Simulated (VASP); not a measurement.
# Li3Mg (Pmm2) in VASP: a series of runs, part 2 of 2

VASP 6.6.1. The steps go on from the part before.

### 4 Single point, PBEsol

This run uses another cell than the first one, of 20.18 Å³/atom, 1.209 times its volume.

File INCAR:

```
SYSTEM = Li3Mg
ALGO = Normal
EDIFF = 1E-7
ENCUT = 520
GGA = PS
ISIF = 2
ISMEAR = 0
LASPH = .TRUE.
LCHARG = .TRUE.
LELF = .TRUE.
LREAL = .FALSE.
LVHAR = .TRUE.
LWAVE = .FALSE.
NBANDS = 14
NELM = 100
PREC = Accurate
SIGMA = 0.15
```

File KPOINTS:

```
k-points
0
G
  8 5 5
  0 0 0
```

File POSCAR:

```
Li3Mg
1.0
    3.0988032727      0.0000000000      0.0000000000
    0.0000000000      5.0372715795      0.0000000000
    0.0000000000      0.0000000000      5.1705105658
Li Mg
3 1
Direct
    0.0000000000      0.0000000000      0.9803983522
    0.5000000000      0.0000000000      0.4785972000
    0.5000000000      0.5000000000      0.8528700275
    0.0000000000      0.5000000000      0.3548014202
```

Potentials or basis: VASP PAW PBE potentials, release 64 (Li_sv, Mg).

Run with:

```bash
cat potpaw_PBE.64/Li_sv/POTCAR potpaw_PBE.64/Mg/POTCAR > POTCAR
mpirun -np 1 vasp_std > vasp.out
```

OUTCAR:

```text
SYSTEM = Li3Mg
   EDIFF = 1E-7
   ENCUT = 520
   GGA = PS
   ISIF = 2
   ISMEAR = 0
   LASPH = .TRUE.
   LREAL = .FALSE.
   NELM = 100
   PREC = Accurate

 ion  position               nearest neighbor table
   1  0.000  0.000  0.980-
   2  0.500  0.000  0.479-   4 3.03   4 3.03   4 3.03   4 3.03
   3  0.500  0.500  0.853-   4 3.01   4 3.01   4 3.02   4 3.02
   4  0.000  0.500  0.355-   3 3.01   3 3.01   3 3.02   3 3.02   2 3.03   2 3.03   2 3.03   2 3.03

  LATTYP: Found a simple orthorhombic cell.
 ALAT       =     3.0988032727
 B/A-ratio  =     1.6255538465
 C/A-ratio  =     1.6685507632

  Lattice vectors:

 A1 = (   3.0988032727,   0.0000000000,   0.0000000000)
 A2 = (   0.0000000000,   5.0372715795,   0.0000000000)
 A3 = (   0.0000000000,   0.0000000000,   5.1705105658)

Analysis of symmetry for initial positions (statically):
=====================================================================
 Subroutine PRICEL returns:
 Original cell was already a primitive cell.

 Routine SETGRP: Setting up the symmetry group for a
 simple orthorhombic supercell.

 Subroutine GETGRP returns: Found  4 space group operations
 (whereof  4 operations were pure point group operations)
 out of a pool of  8 trial point group operations.

The static configuration has the point symmetry C_2v.

Analysis of symmetry for dynamics (positions and initial velocities):
=====================================================================
 Subroutine PRICEL returns:
 Original cell was already a primitive cell.

 Routine SETGRP: Setting up the symmetry group for a
 simple orthorhombic supercell.

 Subroutine GETGRP returns: Found  4 space group operations
 (whereof  4 operations were pure point group operations)
 out of a pool of  8 trial point group operations.

The dynamic configuration has the point symmetry C_2v.

 Subroutine INISYM returns: Found  4 space group operations
[... 126 lines left out ...]
   GGA     = PS    functional components
   LHFCALC =     F    Hartree Fock is set to
   AEXX    =    0.0000 exact exchange contribution
   IVDW    =     0    specifies the selected vdW correction
   LEPSILON=     F    determine dielectric tensor
   LRPA    =     F    only Hartree local field effects (RPA)
 non-spin polarized calculation
 Gauss-broadening in eV      SIGMA  =   0.15
  energy-cutoff  :      520.00
  volume of cell :       80.71
 maximum number of plane-waves:      2190
 NGX is ok and might be reduce to    24
   NGX = 11   NGY = 19   NGZ = 19

 number of electron      11.0000007 magnetization

 Free energy of the ion-electron system (eV)
  ---------------------------------------------------
  ext. energy  EPLUGINS =         0.00000000
  ---------------------------------------------------
  free energy    TOTEN  =        -7.77609242 eV

  energy without entropy =       -7.76430769  energy(sigma->0) =       -7.77020006

 E-fermi :   1.2512     XC(G=0):  -7.5491

 val. band max:        1.2463467821   @ k =   0.2500   0.2000   0.4000
 cond. band min:       1.2723773376   @ k =   0.3750   0.0000   0.2000
 fundamental gap:      0.0260305555
 Fermi energy:         1.2511519709

 k-point     1 :       0.0000    0.0000    0.0000
  band No.  band energies     occupation
      1     -44.7089      2.00000
      2     -44.4878      2.00000
      3     -44.4737      2.00000
      4      -3.5869      2.00000
      5       0.6653      2.00000
      6       0.6784      2.00000
      7       1.9423      0.00000
      8       3.1137      0.00000
      9       5.5423      0.00000
     10       6.4035      0.00000
     11       6.7693      0.00000
     12       8.4487      0.00000
     13       9.1393      0.00000
     14      13.2260      0.00000
[... 377 lines left out ...]
      1     -44.7038      2.00000
      2     -44.4832      2.00000
      3     -44.4692      2.00000
      4      -1.3640      2.00000
      5       1.4027      0.15305
      6       1.7156      0.00001
      7       2.0340      0.00000
      8       4.5650      0.00000
      9       4.8347      0.00000
     10       5.2640      0.00000
     11       6.3299      0.00000
     12       6.9196      0.00000
     13       8.2523      0.00000
     14       8.4730      0.00000

 [... further k-points ...]
[... 5 lines left out ...]
  --------------------------------------------------------------------------------------
  -------------------------------------------------------------------------------------
  Total       -0.0389792     -0.0279491     -0.0283819      0.0000000      0.0000000      0.0000000
  in kB       -0.7737852     -0.5548245     -0.5634155      0.0000000      0.0000000      0.0000000
  external PRESSURE =      -0.6306751 kB  Pullay stress =       0.0000000 kB

 VOLUME and BASIS-vectors are now :
 -----------------------------------------------------------------------------
  energy-cutoff  :      520.00
  volume of cell :       80.71
      direct lattice vectors                 reciprocal lattice vectors
     3.098803273  0.000000000  0.000000000     0.322705223  0.000000000  0.000000000
     0.000000000  5.037271579  0.000000000     0.000000000  0.198520168  0.000000000
     0.000000000  0.000000000  5.170510566     0.000000000  0.000000000  0.193404498

 POSITION                                       TOTAL-FORCE (eV/Angst)
 -----------------------------------------------------------------------------------
      0.00000      0.00000      5.06916         0.000000      0.000000     -0.001200
      1.54940      0.00000      2.47459         0.000000      0.000000     -0.000348
      1.54940      2.51864      4.40977         0.000000      0.000000      0.001738
      0.00000      2.51864      1.83450         0.000000      0.000000     -0.000190
 -----------------------------------------------------------------------------------
    total drift:                                0.000000      0.000000      0.000062

  FREE ENERGIE OF THE ION-ELECTRON SYSTEM (eV)
  ---------------------------------------------------
  free  energy   TOTEN  =        -7.7760924227 eV

  energy  without entropy=       -7.7643076936  energy(sigma->0) =       -7.77020006
```

OSZICAR:

```text
N       E                     dE             d eps       ncg     rms          rms(c)
DAV:   1     0.310328640296E+02    0.31033E+02   -0.39006E+03  1260   0.680E+02
DAV:   2    -0.333057195210E+00   -0.31366E+02   -0.30315E+02  1524   0.156E+02
DAV:   3    -0.773002329310E+01   -0.73970E+01   -0.73097E+01  2496   0.373E+01
DAV:   4    -0.786503780348E+01   -0.13501E+00   -0.13497E+00  1560   0.912E+00
DAV:   5    -0.786941365696E+01   -0.43759E-02   -0.43757E-02  2022   0.126E+00    0.110E+00
DAV:   6    -0.780027013984E+01    0.69144E-01   -0.94683E-02  1530   0.672E-01    0.643E-01
DAV:   7    -0.777838049512E+01    0.21890E-01   -0.44033E-02  1620   0.526E-01    0.213E-01
DAV:   8    -0.777608384286E+01    0.22967E-02   -0.25241E-03  1668   0.244E-01    0.253E-02
DAV:   9    -0.777609669215E+01   -0.12849E-04   -0.45064E-04  2038   0.102E-01    0.249E-02
DAV:  10    -0.777609380101E+01    0.28911E-05   -0.66303E-06  1644   0.173E-02    0.137E-02
DAV:  11    -0.777609240831E+01    0.13927E-05   -0.50291E-06  2190   0.106E-02    0.102E-03
DAV:  12    -0.777609242272E+01   -0.14405E-07   -0.30569E-07  1620   0.389E-03
   1 F= -.77760924E+01 E0= -.77702001E+01  d E =-.117847E-01
```

stdout:

```text
POSCAR found type information on POSCAR LiMg
 POSCAR found :  2 types and       4 ions
 scaLAPACK will be used
 -----------------------------------------------------------------------------
|                                                                             |
|                                                                             |
|     You enforced a specific xc type in the INCAR file but a different       |
|     I HOPE YOU KNOW WHAT YOU ARE DOING!                                     |
|                                                                             |
 -----------------------------------------------------------------------------

 LDA part: xc-table for (Slater+PW92), standard interpolation
 POSCAR, INCAR and KPOINTS ok, starting setup
 FFT: planning ... GRIDC
 FFT: planning ... GRID_SOFT
 FFT: planning ... GRID
 WAVECAR not read
 entering main loop
```

Wall time 28 s (1 thread of Intel Xeon Platinum 8375C at 2.90GHz (Ice Lake), shared host); peak memory 0.21 GiB.

What came out:

```
Free energy            : -7.7761 eV
Band gap on the k mesh : none (metal or under the smearing width)
```

Caveat: the cutoff is under 1.25 times the usual one of these potentials, so pressure, stress and relaxed cells hold a basis-set (Pulay) error; the PAW data sets were made with another functional, which shifts forces and pressure a little.

### 5 The runs side by side

| level | potentials or basis | cell | gap on the mesh (eV) |
| --- | --- | --- | --- |
| BLYP+D3(BJ) | VASP PAW PBE potentials, release 64 (Li_sv, Mg) | Pmm2, 16.69 Å³/atom | none |
| LDA | VASP PAW LDA potentials, release 64 (Li_sv, Mg) | Pmm2, 19.08 Å³/atom | none |
| PBEsol | VASP PAW PBE potentials, release 64 (Li_sv, Mg) | Pmm2, 20.18 Å³/atom | none |

Alike in all rows: task single point; no spin polarisation; k mesh 8 × 5 × 5; cutoff (eV) 520; smearing gaussian 0.15 eV.

Caveats: the cutoff is under 1.25 times the usual one of these potentials, so pressure, stress and relaxed cells hold a basis-set (Pulay) error; the PAW data sets were made with another functional, which shifts forces and pressure a little (some runs); pairwise dispersion overbinds metals, which lowers pressure and volume (some runs).

Total energies depend on the potentials used, so only differences within one code and one set of settings carry meaning.
